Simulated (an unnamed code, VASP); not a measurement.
# Bi4I2O5 (P2_1) in two plane-wave programs, part 2 of 2

Wanted: the spread between two codes on one cell, functional and k mesh. Of the first pair: The structure shown is the start of the unnamed-code relaxation below; VASP solves that cell, so the two are compared at the walk's first step.

VASP 6.6.1 and the unnamed code.

So far: The starting structure; the unnamed code: relaxation, PBEsol.

**3. VASP: single point, PBEsol, start cell, pair 1**

Level of this step: PBEsol; plane waves and PAW (Bi_d, I, O) (VASP).

The same cell, functional, mesh and smearing now go to VASP, with its own data sets.

Lines of VASP's logs that name or quote its potential files are left out.

INCAR

```
SYSTEM = Bi4I2O5
PREC = Accurate
ENCUT = 520
EDIFF = 1E-06
NELM = 120
ISMEAR = -1
SIGMA = 0.01
LREAL = Auto
ALGO = Normal
GGA = PS
NBANDS = 248
LORBIT = 11
LWAVE = .FALSE.
LCHARG = .FALSE.
ISIF = 2
LASPH = .TRUE.
GGA_COMPAT = .FALSE.
EFERMI = MIDGAP
KPAR = 8
```

POSCAR

```
Bi4I2O5
1.0
   11.3742240000      0.0000000000      0.0000000000
    0.0000000000      5.7328630000      0.0000000000
   -2.6521810000      0.0000000000     14.8064370000
Bi I O
16 8 20
Direct
    0.2269586554      0.7488058323      0.1451151280
    0.7730414325      0.2488058323      0.8548848720
    0.3747449847      0.2498362947      0.2972879296
    0.6252551033      0.7498362947      0.7027120704
    0.2704180092      0.6971509262      0.8845361649
    0.7295820787      0.1971509262      0.1154638351
    0.4108069389      0.1361740635      0.0426638090
    0.5891931490      0.6361740635      0.9573361910
    0.5704747660      0.6651054194      0.2133085090
    0.4295253219      0.1651054194      0.7866914910
    0.7329991536      0.2361764532      0.3637046509
    0.2670009343      0.7361764532      0.6362953491
    0.9261416398      0.7464193284      0.5399704872
    0.0738584481      0.2464193284      0.4600295128
    0.0930220268      0.2437475394      0.7049599441
    0.9069780611      0.7437475394      0.2950400559
    0.2246609897      0.7522033494      0.3840075097
    0.7753390982      0.2522033494      0.6159924903
    0.3957751239      0.2741593947      0.5589780310
    0.6042249640      0.7741593947      0.4410219690
    0.0554652923      0.2501371043      0.2212110179
    0.1209266322      0.2621455022      0.9537333998
    0.8790734557      0.7621455022      0.0462666001
    0.9445347956      0.7501371043      0.7787889821
    0.3174270489      0.7827977487      0.0343145350
    0.6825730390      0.2827977487      0.9656854650
    0.3615558854      0.5067959500      0.1941498822
    0.6384442025      0.0067959499      0.8058501178
    0.3599638346      0.0060935958      0.1900229610
    0.6400362533      0.5060935958      0.8099770390
    0.5540975931      0.2984776978      0.2812308593
    0.4459024948      0.7984776978      0.7187691407
    0.5790340830      0.4570288441      0.0934371990
    0.4209660049      0.9570288440      0.9065628010
    0.5800080227      0.9539291712      0.0886776474
    0.4199920652      0.4539291712      0.9113223526
    0.0758510631      0.4873301961      0.5801938035
    0.9241490248      0.9873301961      0.4198061965
    0.0778539374      0.0062506726      0.5810105429
    0.9221461506      0.5062506726      0.4189894571
    0.7526678699      0.9822104156      0.2600044832
    0.2443000768      0.9958271722      0.7439186078
    0.7557000111      0.4958271722      0.2560813922
    0.2473322180      0.4822104156      0.7399955168
```

KPOINTS

```
Automatic mesh
0
Gamma
3 5 2
0 0 0
```

Potentials, in the order of the species: Bi_d, I and O (PBE family, release 64).

Run with:

```
$ mpirun -np 8 vasp_std
```

Numbers of over 12 decimals in the logs are rounded to 6 here.

Output:

```text
[banner, memory and clock lines left out]
running    8 mpi-ranks, on    1 nodes
[...]
|                                                                             |
|           W    W    AA    RRRRR   N    N  II  N    N   GGGG   !!!           |
|           W    W   A  A   R    R  NN   N  II  NN   N  G    G  !!!           |
|           W    W  A    A  R    R  N N  N  II  N N  N  G       !!!           |
|           W WW W  AAAAAA  RRRRR   N  N N  II  N  N N  G  GGG   !            |
|           WW  WW  A    A  R   R   N   NN  II  N   NN  G    G                |
|           W    W  A    A  R    R  N    N  II  N    N   GGGG   !!!           |
|                                                                             |
|     For optimal performance we recommend to set                             |
|       NCORE = 2 up to number-of-cores-per-socket                            |
|     NCORE specifies how many cores store one orbital (NPAR=cpu/NCORE).      |
|     This setting can greatly improve the performance of VASP for DFT.       |
[...]
|                                                                             |
|     You enforced a specific xc type in the INCAR file but a different       |
|     [... a line on the potential file left out ...]
|     I HOPE YOU KNOW WHAT YOU ARE DOING!                                     |
|                                                                             |

 LDA part: xc-table for (Slater+PW92), standard interpolation
 POSCAR, INCAR and KPOINTS ok, starting setup
[...]
entering main loop
       N       E                     dE             d eps       ncg     rms          rms(c)
DAV:   1     0.570240644112E+04    0.57024E+04   -0.19202E+05  6024   0.187E+03
DAV:   2     0.889855537733E+03   -0.48126E+04   -0.46700E+04  6168   0.528E+02
DAV:   3    -0.158398563762E+03   -0.10483E+04   -0.99133E+03  6680   0.250E+02
DAV:   4    -0.269285679128E+03   -0.11089E+03   -0.10826E+03  7032   0.754E+01
[...]
DAV:  17    -0.237182277345E+03    0.22766E-06   -0.14739E-05  5704   0.105E-02    0.954E-03
DAV:  18    -0.237182275546E+03    0.17995E-05   -0.51690E-06  5160   0.600E-03    0.412E-03
DAV:  19    -0.237182275159E+03    0.38628E-06   -0.91492E-07  3632   0.416E-03
   1 F= -.23718228E+03 E0= -.23718228E+03  d E =0.000000E+00
```

Parts of OUTCAR (step 3):

```text
  Total       -5.8746621     -5.8969087     -6.0407132      0.0000000      0.0000000     -0.2039760
  in kB       -9.7487643     -9.7856816    -10.0243194      0.0000000      0.0000000     -0.3384899
  external PRESSURE =      -9.8529218 kB  Pullay stress =       0.0000000 kB

 POSITION                                       TOTAL-FORCE (eV/Angst)
 -----------------------------------------------------------------------------------
      2.19661      4.29280      2.14864        -0.028147     -0.020091      0.080611
      6.52544      1.42637     12.65780         0.028147     -0.020091     -0.080611
      3.47397      1.43228      4.40178        -0.056846     -0.004938      0.010894
      5.24807      4.29871     10.40466         0.056846     -0.004938     -0.010894
      0.72984      3.99667     13.09683        -0.091252     -0.033548     -0.051149
      7.99220      1.13024      1.70961         0.091252     -0.033548      0.051149
      4.55946      0.78067      0.63170        -0.045797      0.084457     -0.039341
      4.16259      3.64710     14.17474         0.045797      0.084457      0.039341
      5.92298      3.81296      3.15834        -0.000060      0.090892      0.063991
      2.79907      0.94653     11.64810         0.000060      0.090892     -0.063991
      7.37269      1.35397      5.38517         0.001346     -0.017721      0.110373
      1.34936      4.22040      9.42127        -0.001346     -0.017721     -0.110373
      9.10204      4.27912      7.99504        -0.126823      0.006613      0.065315
     -0.38000      1.41269      6.81140         0.126823      0.006613     -0.065315
[...]
-----------------------------------------------------------------------------------
    total drift:                               -0.000001     -0.083973     -0.000008

  FREE ENERGIE OF THE ION-ELECTRON SYSTEM (eV)
  ---------------------------------------------------
  free  energy   TOTEN  =      -237.1822751592 eV

  energy  without entropy=     -237.1822751592  energy(sigma->0) =     -237.18227516

[... 3 further parts left out ...]
[key lines of the parts left out:]
E-fermi :   5.6832
```

The run ends at a pressure of -0.99 GPa, with forces up to 0.14 eV/Å.

**4. Differences**

Known differences besides the potentials themselves: the data sets hold 496 valence electrons in the unnamed code (on its default PAW (the set named soft_2) files) and 416 in VASP; the cutoff is 420 eV in the unnamed code and 520 eV in VASP (PREC = Accurate, projectors in real space); the unnamed code makes its cores anew for this functional, VASP keeps those of its PBE data sets. Total energies have different zeros and are not compared.

Forces on 10 of the 44 atoms, those with the largest forces and the largest differences (eV/Å; atoms numbered as in POSCAR):

```tsv
atom	unnamed code x, y, z	VASP x, y, z
Bi2	-0.052, -0.007, -0.062	0.028, -0.020, -0.081
Bi3	-0.024, 0.002, -0.067	-0.057, -0.005, 0.011
Bi4	0.024, 0.002, 0.067	0.057, -0.005, -0.011
Bi10	-0.032, 0.043, -0.055	0.000, 0.091, -0.064
Bi11	0.002, -0.022, 0.056	0.001, -0.018, 0.110
Bi12	-0.002, -0.022, -0.056	-0.001, -0.018, -0.110
Bi13	-0.070, 0.004, 0.042	-0.127, 0.007, 0.065
Bi14	0.070, 0.004, -0.042	0.127, 0.007, -0.065
Bi15	-0.056, 0.005, 0.025	-0.109, -0.015, 0.061
Bi16	0.056, 0.005, -0.025	0.109, -0.015, -0.061
```

The forces differ by 25 meV/Å r.m.s., which is 56.3 % of the r.m.s. force of 0.045 eV/Å (both taken over all components).

**5. The unnamed code: relaxation, PBEsol**

This run makes the geometry at which the two programs are then compared. The cell compared in this pair holds 934.32 Å³, against 965.48 Å³ for the pair before.

The structure compared here is the end of the unnamed-code relaxation.

This is the run of step 2 again, met here at its other cell.

**6. VASP: single point, PBEsol, relaxed cell, pair 2**

The same cell, functional, mesh and smearing now go to VASP, with its own data sets.

INCAR: that of step 3 with these lines changed.

```diff
@@ -2,3 +2,3 @@
 PREC = Accurate
-ENCUT = 520
+ENCUT = 600
 EDIFF = 1E-06
```

POSCAR

```
Bi4I2O5
1.0
   11.1946059028      0.0000000000      0.0559961264
    0.0000000000      5.6926229417      0.0000000000
   -2.5374048675      0.0000000000     14.6486873715
Bi I O
16 8 20
Direct
    0.2220590805      0.7482982143      0.1468795101
    0.7779409195      0.2482982143      0.8531204899
    0.3689616417      0.2499263300      0.2991312641
    0.6310383583      0.7499263300      0.7008687359
    0.2677940465      0.7016047934      0.8835527021
    0.7322059535      0.2016047934      0.1164472979
    0.4090229856      0.1433942430      0.0433581286
    0.5909770144      0.6433942430      0.9566418714
    0.5685153601      0.6713717748      0.2142735910
    0.4314846399      0.1713717748      0.7857264090
    0.7321021889      0.2371690880      0.3663833321
    0.2678978111      0.7371690880      0.6336166679
    0.9234105642      0.7470782819      0.5405191986
    0.0765894358      0.2470782819      0.4594808014
    0.0921572034      0.2436365663      0.7064409333
    0.9078427966      0.7436365663      0.2935590667
    0.2236613722      0.7507427881      0.3843439902
    0.7763386278      0.2507427881      0.6156560098
    0.3928102012      0.2691608050      0.5551209862
    0.6071897988      0.7691608050      0.4448790138
    0.0545362692      0.2491749836      0.2216075956
    0.1173758193      0.2606941635      0.9515380394
    0.8826241807      0.7606941635      0.0484619606
    0.9454637308      0.7491749836      0.7783924044
    0.3124067885      0.7863468564      0.0343431071
    0.6875932115      0.2863468564      0.9656568929
    0.3569099168      0.4995014086      0.1919428951
    0.6430900832      0.9995014086      0.8080571049
    0.3600935887      0.9993842974      0.1931686276
    0.6399064113      0.4993842974      0.8068313724
    0.5509021647      0.3003013135      0.2847222436
    0.4490978353      0.8003013135      0.7152777564
    0.5779056700      0.4594248896      0.0933364374
    0.4220943300      0.9594248896      0.9066635626
    0.5798640143      0.9553320177      0.0885326575
    0.4201359857      0.4553320177      0.9114673425
    0.0764448511      0.4888072126      0.5804094652
    0.9235551489      0.9888072126      0.4195905348
    0.0792221791      0.0049032560      0.5813102478
    0.9207778209      0.5049032560      0.4186897522
    0.7501353255      0.9796161673      0.2603427378
    0.2446602211      0.9929325692      0.7450327562
    0.7553397789      0.4929325692      0.2549672438
    0.2498646745      0.4796161673      0.7396572622
```

KPOINTS is that of step 3.

Run with:

```
$ mpirun -np 8 vasp_std
```

Output:

```text
[banner, memory and clock lines left out]
running    8 mpi-ranks, on    1 nodes
[...]
[... a notice as in an earlier step ...]

 [... a notice as in an earlier step ...]

 LDA part: xc-table for (Slater+PW92), standard interpolation
 POSCAR, INCAR and KPOINTS ok, starting setup
[...]
entering main loop
       N       E                     dE             d eps       ncg     rms          rms(c)
DAV:   1     0.616936717403E+04    0.61694E+04   -0.20553E+05  6000   0.208E+03
DAV:   2     0.106206470262E+04   -0.51073E+04   -0.49595E+04  6000   0.577E+02
DAV:   3    -0.130513066514E+03   -0.11926E+04   -0.11194E+04  6680   0.267E+02
DAV:   4    -0.269090345626E+03   -0.13858E+03   -0.13545E+03  7264   0.835E+01
[...]
DAV:  17    -0.237379320317E+03    0.44655E-06   -0.17504E-05  5712   0.102E-02    0.898E-03
DAV:  18    -0.237379318749E+03    0.15676E-05   -0.49512E-06  5208   0.597E-03    0.430E-03
DAV:  19    -0.237379318259E+03    0.49054E-06   -0.88874E-07  3640   0.356E-03
   1 F= -.23737932E+03 E0= -.23737932E+03  d E =0.000000E+00
```

From OUTCAR (step 6):

```text
  Total        0.4280105      0.4588473      0.4124058      0.0000000      0.0000000      0.0860507
  in kB        0.7339542      0.7868332      0.7071951      0.0000000      0.0000000      0.1475601
  external PRESSURE =       0.7426608 kB  Pullay stress =       0.0000000 kB

 POSITION                                       TOTAL-FORCE (eV/Angst)
 -----------------------------------------------------------------------------------
      2.11317      4.25978      2.16403        -0.087498     -0.006485      0.015914
      6.54403      1.41347     12.54066         0.087498     -0.006485     -0.015914
      3.37136      1.42274      4.40254        -0.039604     -0.006235      0.071069
      5.28584      4.26905     10.30214         0.039604     -0.006235     -0.071069
      0.75592      3.99397     12.95788        -0.040643     -0.009844     -0.021682
      7.90128      1.14766      1.74680         0.040643     -0.009844      0.021682
      4.46883      0.81629      0.65804        -0.019199      0.051067      0.000677
      4.18837      3.66260     14.04664         0.019199      0.051067     -0.000677
      5.82061      3.82187      3.17066        -0.034006      0.049359      0.008593
      2.83659      0.97555     11.53402         0.034006      0.049359     -0.008593
      7.26593      1.35011      5.40803        -0.001023      0.006609      0.052518
      1.39127      4.19643      9.29665         0.001023      0.006609     -0.052518
      8.96570      4.25283      7.96960        -0.054944     -0.000676      0.037047
     -0.30850      1.40652      6.73508         0.054944     -0.000676     -0.037047
[...]
-----------------------------------------------------------------------------------
    total drift:                                0.000001      0.001003     -0.000005

  FREE ENERGIE OF THE ION-ELECTRON SYSTEM (eV)
  ---------------------------------------------------
  free  energy   TOTEN  =      -237.3793182586 eV

  energy  without entropy=     -237.3793182586  energy(sigma->0) =     -237.37931826

[... 1 part as in an earlier step ...]

[... 2 further parts left out ...]
[key lines of the parts left out:]
E-fermi :   6.0053
```

The run ends at a pressure of 0.07 GPa, with forces up to 0.089 eV/Å.

**7. Side by side**

What differs besides the data sets and the points named for the pairs above, as far as they apply: the data sets hold 496 valence electrons in the unnamed code (on its default PAW (the set named soft_2) files) and 416 in VASP; the cutoff is 420 eV in the unnamed code and 600 eV in VASP (PREC = Accurate, projectors in real space); the unnamed code's pressure holds a Pulay correction, VASP's none. Total energies have different zeros and are not compared.

Both answers:

```tsv
quantity	unnamed code	VASP	difference
pressure (GPa)	0.00	0.07	-0.08
gap on the k mesh (eV)	2.378	2.371	+0.007
```

Forces on 7 of the 44 atoms, those with the largest forces and the largest differences (eV/Å; atoms numbered as in POSCAR):

```tsv
atom	unnamed code x, y, z	VASP x, y, z
Bi1	0.000, 0.001, 0.001	-0.087, -0.006, 0.016
Bi2	0.000, 0.001, -0.001	0.087, -0.006, -0.016
Bi3	0.002, 0.001, 0.001	-0.040, -0.006, 0.071
Bi4	-0.002, 0.001, -0.001	0.040, -0.006, -0.071
Bi13	-0.003, 0.000, 0.001	-0.055, -0.001, 0.037
Bi14	0.003, 0.000, -0.001	0.055, -0.001, -0.037
Bi15	0.000, 0.000, 0.003	-0.055, -0.013, 0.023
```

The forces differ by 25 meV/Å r.m.s., where the r.m.s. force is 0.001 eV/Å in the unnamed code and 0.025 eV/Å in VASP: the atoms lie near their places of rest in the unnamed code, so a percentage would say little (all taken over all components). A gap on the mesh is an upper bound, since the band edges may lie between its points; neither run holds spin-orbit coupling, which can move the band edges of a compound of Bi.

**8. What came out**

```yaml
r_m_s_force_difference_single_point_pbesol_start_cell_pair_1: 25 meV/Å
r_m_s_force_difference_single_point_pbesol_relaxed_cell_pair_2: 25 meV/Å
```

The r.m.s. force difference is 25 meV/Å (single point, PBEsol, start cell, pair 1), beyond the 12 meV/Å picked in this series as the mark of a large difference. The data sets hold unlike numbers of valence electrons (496 in the unnamed code and 416 in VASP), so part of the differences may come from the potentials. What causes the difference of the single point, PBEsol, start cell, pair 1 pair stays open here. What causes the difference of the single point, PBEsol, relaxed cell, pair 2 pair stays open here. Such differences can come from data sets, numerical settings and the points named under the comparisons, not from the functional's error against experiment.

[Lines on the potential files, build, host, timing and source positions are cut from VASP's logs without a mark.]

[Logs are printed without paths, hosts, clocks, repeated set-up lines and the standing remarks that a program may print on its own settings, such as how far it seeks lower states.]

[Hosts, paths, dates, database ids (printed as entryN), source tags and the programs' standing remarks are cut or masked in the printed files.]

[VASP runs that did not converge can be left out without a line of their own.]
